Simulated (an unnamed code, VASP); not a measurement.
# TiO2 (Anatase): VASP beside the unnamed code, part 2 of 3

Wanted: the spread between two codes on one cell, functional and k mesh.

VASP 6.6.1 and the unnamed code.

So far: The starting structure; VASP: band structure, LDA; the unnamed code: band structure, LDA.

## (4) Differences

Known differences besides the PAW data sets themselves: the two LDA forms differ slightly; the cutoff is 420 eV in the unnamed code and 520 eV in VASP; the unnamed code makes its cores anew for this functional, VASP keeps those of its PBE data sets. Total energies have different zeros and are not compared.

Both answers:

```
                     quantity  unnamed  VASP  difference
               pressure (GPa)   -6.72  -5.52       -1.20
gap over the path points (eV)   2.011  1.980      +0.031
```

Forces (eV/Å; atoms numbered as in POSCAR):

```
atom       unnamed x, y, z          VASP x, y, z
 Ti1   0.000, 0.000, 0.000   0.000, 0.000, 0.000
 Ti2   0.000, 0.000, 0.000   0.000, 0.000, 0.000
  O3  0.000, 0.000, -0.127  0.000, 0.000, -0.092
  O4  0.000, 0.000, -0.127  0.000, 0.000, -0.092
  O5   0.000, 0.000, 0.127   0.000, 0.000, 0.092
  O6   0.000, 0.000, 0.127   0.000, 0.000, 0.092
```

Levels at points of the path, from each program's valence-band top (eV; 4 filled, then empty):

```
k (reciprocal lattice)                                 unnamed                                    VASP
     0.000 0.000 0.000  -0.78 -0.77 -0.49 -0.49 2.01 2.78 3.93  -0.78 -0.78 -0.49 -0.49 1.98 2.75 3.90
     0.000 0.000 0.200  -1.60 -1.15 -0.61 -0.27 2.89 3.10 3.25  -1.60 -1.16 -0.62 -0.27 2.85 3.07 3.23
     0.000 0.000 0.400  -2.33 -1.42 -0.32 -0.02 3.11 3.40 3.52  -2.34 -1.43 -0.32 -0.02 3.08 3.36 3.49
     0.000 0.000 0.433   -2.46 -1.66 -0.21 0.00 3.17 3.37 3.63   -2.47 -1.66 -0.21 0.00 3.14 3.34 3.60
    -0.011 0.011 0.500  -2.11 -2.11 -0.05 -0.05 3.29 3.29 3.78  -2.12 -2.12 -0.05 -0.05 3.25 3.25 3.75
    -0.042 0.042 0.500  -2.06 -2.06 -0.06 -0.06 3.28 3.28 3.76  -2.07 -2.07 -0.06 -0.06 3.24 3.24 3.73
    -0.074 0.074 0.500  -1.97 -1.97 -0.08 -0.08 3.26 3.26 3.73  -1.98 -1.98 -0.08 -0.08 3.23 3.23 3.70
    -0.135 0.135 0.444  -2.05 -1.41 -0.27 -0.16 3.15 3.19 3.59  -2.06 -1.42 -0.27 -0.17 3.12 3.16 3.56
    -0.219 0.219 0.360  -1.35 -1.03 -0.71 -0.68 3.09 3.18 3.58  -1.35 -1.03 -0.71 -0.68 3.06 3.15 3.55
    -0.290 0.290 0.290  -1.22 -0.95 -0.94 -0.83 3.14 3.41 3.52  -1.22 -0.95 -0.94 -0.84 3.11 3.38 3.49
```

The forces differ by 17 meV/Å r.m.s., which is 38.3 % of the r.m.s. force of 0.04 eV/Å (both taken over all components). Among the levels compared (up to four filled and three empty ones at each point), filled levels agree within 7 meV and empty ones within 35 meV. The unnamed code's pressure holds a Pulay correction of 0.96 GPa; VASP's holds none.

## (5) What moves the difference

The difference is large enough to ask for its cause, so further runs change the set-up of one program at a time, as the table lists.

```
                                                           run  r.m.s. force difference (meV/Å)
                                                      as above                               17
cores kept as stored, as VASP does, whose cores stay as stored                               14
                            unnamed's all-electron LAPW method                               14
                      unnamed's larger PAW set (cutoff 910 eV)                               13
                   norm-conserving potentials (cutoff 1143 eV)                               25
```

Wall times of the further runs, in the table's order: the unnamed code 1.6 s, the unnamed code 17 s, the unnamed code 4.4 s and the unnamed code 4.1 s, on 4 threads of Arm Neoverse V1, shared host.

## (6) VASP: band structure, PBEsol

Levels along a path test the potential and the projectors away from the mesh points.

INCAR reads:

```
SYSTEM = TiO2
PREC = Accurate
ENCUT = 520
EDIFF = 1E-06
NELM = 100
ISMEAR = 0
SIGMA = 0.02
LREAL = .FALSE.
ALGO = Normal
GGA = PS
NBANDS = 40
LASPH = .TRUE.
LORBIT = 11
LWAVE = .FALSE.
LCHARG = .FALSE.
KPAR = 8
```

POSCAR reads:

```
TiO2
1.0
   -1.8921000000      1.8921000000      4.7573000000
    1.8921000000     -1.8921000000      4.7573000000
    1.8921000000      1.8921000000     -4.7573000000
Ti O
2 4
Direct
    0.0000000000      0.0000000000      0.0000000000
    0.7500000000      0.2500000000      0.5000000000
    0.2081000000      0.2081000000      0.0000000000
    0.9581000000      0.4581000000      0.5000000000
    0.5419000000      0.0419000000      0.5000000000
    0.7919000000      0.7919000000      0.0000000000
```

KPOINTS reads:

```
Automatic mesh
0
Gamma
5 5 5
0 0 0
```

KPOINTS_OPT reads:

```
Line mode
16
Line-mode
Reciprocal
  0.00000000   0.00000000   0.00000000 GAMMA
  0.00000000   0.00000000   0.50000000 X

  0.00000000   0.00000000   0.50000000 X
 -0.07909283   0.07909283   0.50000000 Y

 -0.07909283   0.07909283   0.50000000 Y
 -0.28954641   0.28954641   0.28954641 S

 -0.28954641   0.28954641   0.28954641 S
  0.00000000   0.00000000   0.00000000 GAMMA

  0.00000000   0.00000000   0.00000000 GAMMA
  0.50000000   0.50000000  -0.50000000 Z

  0.50000000   0.50000000  -0.50000000 Z
  0.28954641   0.71045359  -0.28954641 S1

  0.28954641   0.71045359  -0.28954641 S1
  0.00000000   0.50000000   0.00000000 N

  0.00000000   0.50000000   0.00000000 N
  0.25000000   0.25000000   0.25000000 P

  0.25000000   0.25000000   0.25000000 P
  0.50000000   0.50000000  -0.07909283 Y1

  0.50000000   0.50000000  -0.07909283 Y1
  0.50000000   0.50000000  -0.50000000 Z

  0.00000000   0.00000000   0.50000000 X
  0.25000000   0.25000000   0.25000000 P
```

The projector-augmented-wave data sets are Ti_sv and O (PBE family, release 64).

On the command line:

```
> mpirun -np 8 vasp_std
```

Numbers of over 12 decimals in the logs are rounded to 6 here.

The log of the run:

```text
[banner, memory and clock lines left out]
running    8 mpi-ranks, on    1 nodes
[...]
[... a notice as in an earlier step ...]

 [... a notice as in an earlier step ...]

 LDA part: xc-table for (Slater+PW92), standard interpolation
 POSCAR, INCAR and KPOINTS ok, starting setup
[...]
entering main loop
       N       E                     dE             d eps       ncg     rms          rms(c)
DAV:   1     0.629837792073E+03    0.62984E+03   -0.22845E+04  1448   0.139E+03
DAV:   2     0.141985678796E+02   -0.61564E+03   -0.55623E+03  1512   0.435E+02
DAV:   3    -0.676565426148E+02   -0.81855E+02   -0.80101E+02  1864   0.158E+02
DAV:   4    -0.723393264212E+02   -0.46828E+01   -0.46609E+01  2136   0.335E+01
[...]
DAV:  15    -0.562161268559E+02    0.34900E-05   -0.28285E-05  1808   0.317E-02    0.280E-02
DAV:  16    -0.562161200027E+02    0.68532E-05   -0.12244E-05  1888   0.519E-02    0.902E-03
DAV:  17    -0.562161197055E+02    0.29716E-06   -0.19988E-06  1504   0.104E-02
   1 F= -.56216120E+02 E0= -.56216120E+02  d E =-.179136E-22
 Start KPOINTS_OPT (optional k-point list driver)
k-point batch [1-18\176]
       N       E                     dE             ncg
DAV:   1     0.101180274663E+03   -0.19332E+05     1440
DAV:   2    -0.102601861001E+05   -0.10361E+05     1520
DAV:   3    -0.115718396689E+05   -0.13117E+04     1888
DAV:   4    -0.116632635116E+05   -0.91424E+02     2128
DAV:   5    -0.116663577695E+05   -0.30943E+01     1720
DAV:   6    -0.116664477692E+05   -0.90000E-01     1904
DAV:   7    -0.116664488595E+05   -0.10903E-02     1728
DAV:   8    -0.116664488969E+05   -0.37320E-04     1784
DAV:   9    -0.116664488970E+05   -0.18125E-06     1048
[...]
k-point batch [163-176\176]
       N       E                     dE             ncg
DAV:   1     0.526706608680E+04   -0.26017E+05     1120
DAV:   2    -0.279181854056E+04   -0.80589E+04     1152
DAV:   3    -0.383620993448E+04   -0.10444E+04     1520
DAV:   4    -0.390699106967E+04   -0.70781E+02     1592
DAV:   5    -0.390914644927E+04   -0.21554E+01     1376
DAV:   6    -0.390917427492E+04   -0.27826E-01     1576
DAV:   7    -0.390917460105E+04   -0.32614E-03     1408
DAV:   8    -0.390917460495E+04   -0.39022E-05     1120
DAV:   9    -0.390917460507E+04   -0.11396E-06      824
```

From OUTCAR (step 6):

```text
  Total       -0.3013939     -0.3013939      0.1135546      0.0000000      0.0000000      0.0000000
  in kB       -7.0882070     -7.0882070      2.6705871      0.0000000      0.0000000      0.0000000
  external PRESSURE =      -3.8352756 kB  Pullay stress =       0.0000000 kB

 POSITION                                       TOTAL-FORCE (eV/Angst)
 -----------------------------------------------------------------------------------
      0.00000      0.00000      0.00000         0.000000      0.000000      0.000000
      0.00000      1.89210      2.37865         0.000000      0.000000      0.000000
      0.00000      0.00000      1.97999        -0.000000     -0.000000      0.007992
      0.00000      1.89210      4.35864        -0.000000     -0.000000      0.007992
      0.00000      1.89210      0.39866         0.000000      0.000000     -0.007992
      0.00000      0.00000      7.53461        -0.000000     -0.000000     -0.007992
 -----------------------------------------------------------------------------------
    total drift:                                0.000000      0.000000      0.000000

  FREE ENERGIE OF THE ION-ELECTRON SYSTEM (eV)
  ---------------------------------------------------
  free  energy   TOTEN  =       -56.2161197055 eV

  energy  without entropy=      -56.2161197055  energy(sigma->0) =      -56.21611971

[... 2 parts as in an earlier step ...]

[... 1 further part left out ...]
[key lines of the parts left out:]
E-fermi :   3.4068
```

The run ends at a pressure of -0.38 GPa, with forces up to 0.0080 eV/Å.

## (7) the unnamed code: band structure, PBEsol

The same cell, functional, mesh and smearing now go to the unnamed code, which takes its cutoff from its data sets.

input.yaml reads:

```yaml
crystal:
  lattice:
    - [-1.8921, 1.8921, 4.7573]
    - [1.8921, -1.8921, 4.7573]
    - [1.8921, 1.8921, -4.7573]
  atoms:
    - { symbol: Ti, position: [0.0, 0.0, 0.0] }
    - { symbol: Ti, position: [0.75, 0.25, 0.5] }
    - { symbol: O, position: [0.2081, 0.2081, 0.0] }
    - { symbol: O, position: [0.9581, 0.4581, 0.5] }
    - { symbol: O, position: [0.5419, 0.0419, 0.5] }
    - { symbol: O, position: [0.7919, 0.7919, 0.0] }
hamiltonian:
  xc: pbesol
  pseudopotentials: { kind: paw }
kpoints:
  mp_grid: { grid: [5, 5, 5] }
  band_path:
    path:
      - [0.0, 0.0, 0.0]
      - [0.0, 0.0, 0.2]
      - [0.0, 0.0, 0.4]
      - [0.0, 0.0, 0.43333]
      - [-0.01055, 0.01055, 0.5]
      - [-0.04218, 0.04218, 0.5]
      - [-0.07382, 0.07382, 0.5]
      - [-0.13521, 0.13521, 0.44388]
      - [-0.2194, 0.2194, 0.3597]
      - [-0.28955, 0.28955, 0.28955]
      - [-0.17373, 0.17373, 0.17373]
      - [-0.05791, 0.05791, 0.05791]
      - [0.06667, 0.06667, -0.06667]
      - [0.26667, 0.26667, -0.26667]
      - [0.46667, 0.46667, -0.46667]
      - [0.44388, 0.55612, -0.44388]
      - [0.3597, 0.6403, -0.3597]
      - [0.28955, 0.71045, -0.28955]
      - [0.17373, 0.62627, -0.17373]
      - [0.05791, 0.54209, -0.05791]
      - [0.03333, 0.46667, 0.03333]
      - [0.13333, 0.36667, 0.13333]
      - [0.23333, 0.26667, 0.23333]
      - [0.31667, 0.31667, 0.16224]
      - [0.41667, 0.41667, 0.0306]
      - [0.5, 0.5, -0.07909]
      - [0.5, 0.5, -0.24746]
      - [0.5, 0.5, -0.41582]
      - [0.03333, 0.03333, 0.46667]
      - [0.13333, 0.13333, 0.36667]
      - [0.25, 0.25, 0.25]
    npoints: 1
scf:
  occupations: { method: gaussian, width: 0.02 }
  n_extra_bands: 9
output:
  forces: true
  stress: true
  eigenvalues: true
```

On the command line:

```
> dft run input.yaml --threads 4 --pin off --max-ram 9216MiB --backend cpu --events-out ev --progress --plain --runs-dir out
```

The log of the run:

```text
[...]
k-point 0: bands = [... 20 lower, 6.4518, 6.4518, 6.7336, 6.7336, 9.2879, 10.0528, 11.2029, 11.2029, ... 5 higher]
  k-point 1: bands = [... 20 lower, 5.6201, 6.0664, 6.6071, 6.9545, 10.1608, 10.3669, 10.5195, 10.8435, ... 5 higher]
  k-point 2: bands = [... 20 lower, 4.8871, 5.8081, 6.8929, 7.2001, 10.3803, 10.6669, 10.7785, 11.0929, ... 5 higher]
  k-point 17: bands = [... 20 lower, 5.8893, 6.4724, 6.6229, 6.6779, 9.8976, 10.3546, 10.6443, 10.7596, ... 5 higher]
[key lines of the parts left out:]
SCF converged after 8 iterations
Free energy (F): -7199.730429 eV
Fermi energy:    8.244117 eV
P = ⅓ Tr σ = -1.0575 GPa (-10.575 kbar)
```

It took 1.4 s on 4 threads of Arm Neoverse V1, shared host; peak memory 0.37 GiB; 4.5 s of CPU time.

## (8) Side by side

Both answers:

```
                     quantity  unnamed  VASP  difference
               pressure (GPa)   -1.06  -0.38       -0.67
gap over the path points (eV)   2.071  2.046      +0.025
```

Levels at points of the path, from each program's valence-band top (eV; 4 filled, then empty):

```
k (reciprocal lattice)                                 unnamed                                    VASP
     0.000 0.000 0.000  -0.77 -0.77 -0.48 -0.48 2.07 2.84 3.99  -0.77 -0.77 -0.48 -0.48 2.05 2.81 3.96
     0.000 0.000 0.200  -1.60 -1.15 -0.61 -0.26 2.94 3.15 3.30  -1.60 -1.15 -0.61 -0.26 2.92 3.12 3.28
     0.000 0.000 0.400  -2.33 -1.41 -0.32 -0.02 3.16 3.45 3.56  -2.33 -1.41 -0.33 -0.02 3.13 3.42 3.53
     0.000 0.000 0.433   -2.46 -1.64 -0.21 0.00 3.23 3.42 3.67   -2.46 -1.65 -0.21 0.00 3.20 3.40 3.64
    -0.011 0.011 0.500  -2.09 -2.09 -0.05 -0.05 3.34 3.34 3.83  -2.10 -2.10 -0.05 -0.05 3.31 3.31 3.80
    -0.042 0.042 0.500  -2.04 -2.04 -0.06 -0.06 3.33 3.33 3.81  -2.05 -2.05 -0.06 -0.06 3.30 3.30 3.78
    -0.074 0.074 0.500  -1.95 -1.95 -0.08 -0.08 3.31 3.31 3.78  -1.96 -1.96 -0.09 -0.09 3.28 3.28 3.75
    -0.135 0.135 0.444  -2.04 -1.40 -0.27 -0.16 3.21 3.24 3.64  -2.04 -1.41 -0.28 -0.16 3.18 3.21 3.61
    -0.219 0.219 0.360  -1.34 -1.02 -0.71 -0.67 3.14 3.23 3.63  -1.35 -1.03 -0.71 -0.67 3.12 3.21 3.60
    -0.290 0.290 0.290  -1.21 -0.95 -0.93 -0.82 3.19 3.47 3.57  -1.21 -0.95 -0.93 -0.83 3.17 3.45 3.54
```

At this near-relaxed geometry the largest component of a force difference is 21 meV/Å. Among the levels compared (up to four filled and three empty ones at each point), filled levels agree within 9 meV and empty ones within 30 meV. The unnamed code's pressure holds a Pulay correction of 0.73 GPa; VASP's holds none.

## (9) Looking for the cause

An all-electron run, which needs no data sets, serves as referee.

```
                              run  difference in gap over the path points (eV)
                         as above                                        0.025
The unnamed code's all-electron LAPW method                                        0.019
```

The further unnamed-code run took 17 s on 4 threads of Arm Neoverse V1, shared host.

## (10) VASP: band structure, PBE

The same path points are solved in both programs, so levels can be compared one by one.

Changes to INCAR since step 6:

```diff
@@ -9,3 +9,3 @@
 ALGO = Normal
-GGA = PS
+GGA = PE
 NBANDS = 40
```

POSCAR is that of step 6.

KPOINTS is that of step 6.

KPOINTS_OPT is that of step 6.

On the command line:

```
> mpirun -np 8 vasp_std
```

The log of the run:

```text
[banner, memory and clock lines left out]
running    8 mpi-ranks, on    1 nodes
[...]
[... a notice as in an earlier step ...]

 LDA part: xc-table for (Slater+PW92), standard interpolation
 POSCAR, INCAR and KPOINTS ok, starting setup
[...]
entering main loop
       N       E                     dE             d eps       ncg     rms          rms(c)
DAV:   1     0.635621946835E+03    0.63562E+03   -0.22916E+04  1448   0.139E+03
DAV:   2     0.164468860155E+02   -0.61918E+03   -0.55886E+03  1512   0.436E+02
DAV:   3    -0.661816649854E+02   -0.82629E+02   -0.80906E+02  1864   0.160E+02
DAV:   4    -0.708647597809E+02   -0.46831E+01   -0.46616E+01  2160   0.337E+01
[...]
DAV:  15    -0.538247122755E+02    0.64024E-05   -0.46816E-05  1736   0.495E-02    0.359E-02
DAV:  16    -0.538246930282E+02    0.19247E-04   -0.21821E-05  2152   0.617E-02    0.192E-03
DAV:  17    -0.538246934257E+02   -0.39752E-06   -0.24833E-06  1512   0.982E-03
   1 F= -.53824693E+02 E0= -.53824693E+02  d E =-.147324E-49
 Start KPOINTS_OPT (optional k-point list driver)
k-point batch [1-18\176]
       N       E                     dE             ncg
DAV:   1     0.184355657374E+03   -0.19248E+05     1440
DAV:   2    -0.102018393724E+05   -0.10386E+05     1520
DAV:   3    -0.115188420966E+05   -0.13170E+04     1880
DAV:   4    -0.116120786176E+05   -0.93237E+02     2144
DAV:   5    -0.116153239992E+05   -0.32454E+01     1704
DAV:   6    -0.116154354907E+05   -0.11149E+00     1936
DAV:   7    -0.116154370054E+05   -0.15148E-02     1712
DAV:   8    -0.116154370426E+05   -0.37137E-04     1688
DAV:   9    -0.116154370428E+05   -0.21729E-06     1056
[...]
k-point batch [163-176\176]
       N       E                     dE             ncg
DAV:   1     0.532998155355E+04   -0.25954E+05     1120
DAV:   2    -0.274340869038E+04   -0.80734E+04     1144
DAV:   3    -0.379503360844E+04   -0.10516E+04     1520
DAV:   4    -0.386662906957E+04   -0.71595E+02     1600
DAV:   5    -0.386879859656E+04   -0.21695E+01     1376
DAV:   6    -0.386882769837E+04   -0.29102E-01     1568
DAV:   7    -0.386882805429E+04   -0.35592E-03     1392
DAV:   8    -0.386882806149E+04   -0.72036E-05     1144
DAV:   9    -0.386882806161E+04   -0.11386E-06      840
```

Parts of OUTCAR (step 10):

```text
  Total        2.3099346      2.3099346      2.8890786      0.0000000      0.0000000      0.0000000
  in kB       54.3252293     54.3252293     67.9455845      0.0000000      0.0000000      0.0000000
  external PRESSURE =      58.8653477 kB  Pullay stress =       0.0000000 kB

 POSITION                                       TOTAL-FORCE (eV/Angst)
 -----------------------------------------------------------------------------------
      0.00000      0.00000      0.00000        -0.000000     -0.000000      0.000000
      0.00000      1.89210      2.37865        -0.000000     -0.000000      0.000000
      0.00000      0.00000      1.97999         0.000000     -0.000000      0.120557
      0.00000      1.89210      4.35864        -0.000000      0.000000      0.120557
      0.00000      1.89210      0.39866        -0.000000      0.000000     -0.120557
      0.00000      0.00000      7.53461         0.000000     -0.000000     -0.120557
 -----------------------------------------------------------------------------------
    total drift:                                0.000000      0.000000      0.000000

  FREE ENERGIE OF THE ION-ELECTRON SYSTEM (eV)
  ---------------------------------------------------
  free  energy   TOTEN  =       -53.8246934257 eV

  energy  without entropy=      -53.8246934257  energy(sigma->0) =      -53.82469343

[... 2 parts as in an earlier step ...]

[... 1 further part left out ...]
[key lines of the parts left out:]
E-fermi :   3.5995
```

At this level the cell is under a pressure of 5.9 GPa, so at these settings it is away from equilibrium.

(Part 2 of 3 ends here.)

[Lines on the potential files, build, host, timing and source positions are cut from VASP's logs without a mark.]

[Logs are printed without paths, hosts, clocks, repeated set-up lines and the standing remarks that a program may print on its own settings, such as how far it seeks lower states.]

[Hosts, paths, dates, database ids (printed as entryN), source tags and the programs' standing remarks are cut or masked in the printed files.]
